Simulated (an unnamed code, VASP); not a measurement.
# Cross-check of H2CClF between VASP and the unnamed code

Wanted: the spread between two codes on one cell, functional and k mesh. The cell is taken from a series of runs on this material, whose earlier steps may have relaxed, scaled, displaced or heated it; both programs get it as it stands.

Program: the unnamed code. Level of theory: plane waves, with VASP 6.6.1 beside it; HSE06. Results are calculated unless marked as measured.

### Step 1. Starting point

Symmetry: P2_1, No. 4, monoclinic system. Conventional cell: a = 5.021 Å, b = 4.148 Å, c = 6.768 Å, α = 90.00°, β = 108.21°, γ = 90.00°. Nearest to H lie 1 C at 1.09 Å. Nearest to C lie 2 H at 1.09 Å and 1 F at 1.38 Å and 1 Cl at 1.79 Å. Nearest to Cl lie 1 C at 1.79 Å. F has 1 C at 1.38 Å nearest. Farther neighbours and most contacts between anions are not listed.

Structure file:

```xyz
10
Lattice="5.0206 0.0000 0.0000 0.0000 4.1477 0.0000 -2.1143 0.0000 6.4288" Properties=species:S:1:pos:R:3 pbc="T T T"
H     1.1044    1.6235    0.9988
H     1.8019    3.6974    5.4301
H     2.2934    0.4477    1.7414
H     0.6129    2.5215    4.6875
C     1.3271    0.5838    1.2489
C     1.5792    2.6577    5.1799
Cl    0.0572    0.0105    2.3680
Cl    2.8490    2.0843    4.0608
F     1.2965    3.9729    0.0964
F     1.6098    1.8991    6.3324
```

### Step 2. VASP: single point, HSE06

With cell and atoms fixed, the geometry can't cause a difference; cores, projectors, grids and the points listed under the comparison can.

Lines of VASP's logs that name or quote its potential files are left out.

The run reads the wave functions of an earlier VASP run, which isn't shown here.

File INCAR:

```
SYSTEM = H2CClF
PREC = Accurate
ENCUT = 520
EDIFF = 1E-06
NELM = 100
ISMEAR = 0
SIGMA = 0.01
LREAL = .FALSE.
ALGO = Normal
LHFCALC = .TRUE.
AEXX = 0.25
GGA = PE
HFSCREEN = 0.208
LASPH = .TRUE.
NBANDS = 30
PRECFOCK = Fast
LORBIT = 11
LWAVE = .FALSE.
LCHARG = .FALSE.
KPAR = 4
NCORE = 2
ISIF = 2
```

File POSCAR:

```
H2CClF
1.0
    5.0206000000      0.0000000000      0.0000000000
    0.0000000000      4.1477000000      0.0000000000
   -2.1143188253      0.0000000000      6.4288463713
H C Cl F
4 2 2 2
Direct
    0.2853907074      0.3914333251      0.1553547444
    0.7146092926      0.8914333251      0.8446452556
    0.5708661695      0.1079278767      0.2708692269
    0.4291338305      0.6079278767      0.7291307731
    0.3461441783      0.1407585261      0.1942650717
    0.6538558217      0.6407585261      0.8057349283
    0.1665216804      0.0025228448      0.3683413112
    0.8334783196      0.5025228448      0.6316586888
    0.2645503672      0.9578574273      0.0149998989
    0.7354496328      0.4578574273      0.9850001011
```

File KPOINTS:

```
Automatic mesh
0
Gamma
4 4 2
0 0 0
```

PAW data sets: H, C, Cl and F (PBE family, release 64).

The run is started by

```bash
$ mpirun -np 8 vasp_std
```

Numbers of over 12 decimals in the logs are rounded to 6 here.

Log:

```text
[banner, memory and clock lines left out]
running    8 mpi-ranks, on    1 nodes
 distrk:  each k-point on    2 cores,    4 groups
 distr:  one band on    2 cores,    1 groups

 POSCAR found type information on POSCAR H C ClF
 POSCAR found :  4 types and      10 ions
 LDA part: xc-table for (Slater+PW92), standard interpolation
 found WAVECAR, reading the header
 POSCAR, INCAR and KPOINTS ok, starting setup
 FFT: planning ... GRIDC
 FFT: planning ... GRID_SOFT
 FFT: planning ... GRID
 reading WAVECAR
 the WAVECAR file was read successfully
 initial charge from wavefunction
 entering main loop
       N       E                     dE             d eps       ncg     rms          rms(c)
DAV:   1    -0.550422795312E+02   -0.55042E+02   -0.72756E-01  1348   0.778E+00    0.886E-01
DAV:   2    -0.550530242184E+02   -0.10745E-01   -0.11105E-01  1374   0.204E+00    0.964E-01
DAV:   3    -0.550480909308E+02    0.49333E-02   -0.10605E-02  1386   0.107E+00    0.602E-01
DAV:   4    -0.550482967750E+02   -0.20584E-03   -0.56940E-03  1266   0.500E-01    0.340E-01
DAV:   5    -0.550480180938E+02    0.27868E-03   -0.25307E-04  1378   0.129E-01    0.179E-01
DAV:   6    -0.550479436502E+02    0.74444E-04   -0.17002E-04  1300   0.923E-02    0.961E-02
DAV:   7    -0.550479247244E+02    0.18926E-04   -0.12569E-05  1288   0.277E-02    0.579E-02
DAV:   8    -0.550479166486E+02    0.80759E-05   -0.72096E-06  1386   0.243E-02    0.343E-02
DAV:   9    -0.550479148442E+02    0.18044E-05   -0.35891E-06  1260   0.138E-02    0.193E-02
DAV:  10    -0.550479142784E+02    0.56579E-06   -0.35009E-07   738   0.472E-03
   1 F= -.55047914E+02 E0= -.55047914E+02  d E =-.901639E-78
```

From OUTCAR (step 2):

```text
ion  position               nearest neighbor table
   1  0.285  0.391  0.155-   5 1.09
   2  0.715  0.891  0.845-   6 1.09
   3  0.571  0.108  0.271-   5 1.09
   4  0.429  0.608  0.729-   6 1.09
   5  0.346  0.141  0.194-   1 1.09   3 1.09   9 1.38   7 1.79
   6  0.654  0.641  0.806-   2 1.09   4 1.09  10 1.38   8 1.79
   7  0.167  0.003  0.368-   5 1.79
   8  0.833  0.503  0.632-   6 1.79
   9  0.265  0.958  0.015-   5 1.38
  10  0.735  0.458  0.985-   6 1.38

  LATTYP: Found a simple monoclinic cell.
 ALAT       =     5.0206000000
 B/A-ratio  =     0.8261363184
 C/A-ratio  =     1.3479663785
 COS(beta)  =    -0.3124178180

 Subroutine GETGRP returns: Found  2 space group operations
 (whereof  1 operations were pure point group operations)

The static configuration has the point symmetry C_1 .
 The point group associated with its full space group is C_2 .

 Found     18 irreducible k-points:

   k-points           NKPTS =     18   k-points in BZ     NKDIM =     32   number of bands    NBANDS=     30

   dimension x,y,z NGX =    40 NGY =   32 NGZ =   50
   dimension x,y,z NGXF=    80 NGYF=   64 NGZF=  100

   ENCUT  =  520.0 eV  38.22 Ry    6.18 a.u.   9.33  7.71 12.58*2*pi/ulx,y,z

   NELECT =      40.0000    total number of electrons

 k-points in reciprocal lattice and weights: Automatic mesh
   0.00000000  0.00000000  0.00000000       0.031
   0.25000000  0.00000000  0.00000000       0.062
   0.50000000  0.00000000  0.00000000       0.031
   0.00000000  0.25000000  0.00000000       0.062
   0.25000000  0.25000000  0.00000000       0.125
   0.50000000  0.25000000  0.00000000       0.062
   0.00000000  0.50000000  0.00000000       0.031
   0.25000000  0.50000000  0.00000000       0.062
   0.50000000  0.50000000  0.00000000       0.031
[...]
0.25000000  0.50000000  0.50000000       0.062
   0.50000000  0.50000000  0.50000000       0.031

  exchange ACFDT corr.  =         0.00000000  see jH, gK, PRB 81, 115126

 average (electrostatic) potential at core
       1 -33.4522       2 -33.4522       3 -33.4690       4 -33.4690       5 -52.8591
       6 -52.8591       7 -91.9666       8 -91.9666       9 -73.5604      10 -73.5604

 E-fermi :  -2.8175

 k-point     1 :       0.0000    0.0000    0.0000
  band No.  band energies     occupation
    ...
     16      -5.1130      2.00000
     17      -3.7224      2.00000
     18      -3.7076      2.00000
     19      -3.6775      2.00000
     20      -3.1762      2.00000
     21       5.1927      0.00000
     22       5.4630      0.00000
     23       5.7512      0.00000
     24       7.0817      0.00000
     25       7.3617      0.00000
    ...

 k-point     2 :       0.2500    0.0000    0.0000
  band No.  band energies     occupation
    ...
     16      -5.0340      2.00000
     17      -3.6902      2.00000
     18      -3.5866      2.00000
     19      -3.3740      2.00000
     20      -3.1266      2.00000
     21       4.9641      0.00000
     22       5.3430      0.00000
     23       6.1338      0.00000
     24       6.7676      0.00000
     25       7.3700      0.00000
    ...

 k-point     3 :       0.5000    0.0000    0.0000
  band No.  band energies     occupation
    ...
     16      -4.9755      2.00000
     17      -3.6620      2.00000
     18      -3.5082      2.00000
     19      -3.1297      2.00000
     20      -2.9766      2.00000
     21       4.8317      0.00000
     22       5.5607      0.00000
     23       5.7607      0.00000
     24       6.8699      0.00000
     25       7.6317      0.00000
    ...

  Total       -0.7743599     -0.2012840     -0.8335777      0.0000000      0.0000000      0.6468199
  in kB       -9.2673897     -2.4089283     -9.9760969      0.0000000      0.0000000      7.7410154
  external PRESSURE =      -7.2174716 kB  Pullay stress =       0.0000000 kB

  energy-cutoff  :      520.00
  volume of cell :      133.87
      direct lattice vectors                 reciprocal lattice vectors
     5.020600000  0.000000000  0.000000000     0.199179381  0.000000000  0.065506110
     0.000000000  4.147700000  0.000000000     0.000000000  0.241097476  0.000000000
    -2.114318825  0.000000000  6.428846371     0.000000000  0.000000000  0.155548903

 POSITION                                       TOTAL-FORCE (eV/Angst)
 -----------------------------------------------------------------------------------
      1.10436      1.62355      0.99875         0.051398     -0.262460      0.044230
      1.80192      3.69740      5.43009        -0.051398     -0.262460     -0.044230
      2.29339      0.44765      1.74138        -0.240361      0.022763     -0.138655
      0.61289      2.52150      4.68747         0.240361      0.022763      0.138655
      1.32711      0.58382      1.24890        -0.182985     -0.056588      0.171205
      1.57917      2.65767      5.17995         0.182985     -0.056588     -0.171205
      0.05725      0.01046      2.36801         0.397477      0.150246     -0.373341
      2.84903      2.08431      4.06084        -0.397477      0.150246      0.373341
      1.29649      3.97291      0.09643        -0.020636      0.146038      0.282955
      1.60979      1.89906      6.33241         0.020636      0.146038     -0.282955
 -----------------------------------------------------------------------------------
    total drift:                               -0.000000     -0.002469      0.000000

  FREE ENERGIE OF THE ION-ELECTRON SYSTEM (eV)
  ---------------------------------------------------
  free  energy   TOTEN  =       -55.0479142784 eV

  energy  without entropy=      -55.0479142784  energy(sigma->0) =      -55.04791428

 total charge
# of ion       s       p       d       tot
------------------------------------------
    1        0.650   0.050   0.000   0.699
    2        0.650   0.050   0.000   0.699
    3        0.650   0.049   0.000   0.699
    4        0.650   0.049   0.000   0.699
    5        0.840   1.604   0.000   2.444
    6        0.840   1.604   0.000   2.444
    7        1.598   3.536   0.000   5.134
    8        1.598   3.536   0.000   5.134
    9        1.755   4.397   0.000   6.152
   10        1.755   4.397   0.000   6.152
--------------------------------------------------
tot         10.985  19.271   0.000  30.256

[... 3 further parts left out ...]
```

The run ends at a pressure of -0.72 GPa, with forces up to 0.57 eV/Å.

(Part 1 of 2 ends here.)

[Lines on the potential files, build, host, timing and source positions are cut from VASP's logs without a mark.]

[Logs are printed without paths, hosts, clocks, repeated set-up lines and the standing remarks that a program may print on its own settings, such as how far it seeks lower states.]

[Hosts, paths, dates, database ids (printed as entryN), source tags and the programs' standing remarks are cut or masked in the printed files.]

[VASP runs that did not converge can be left out without a line of their own.]
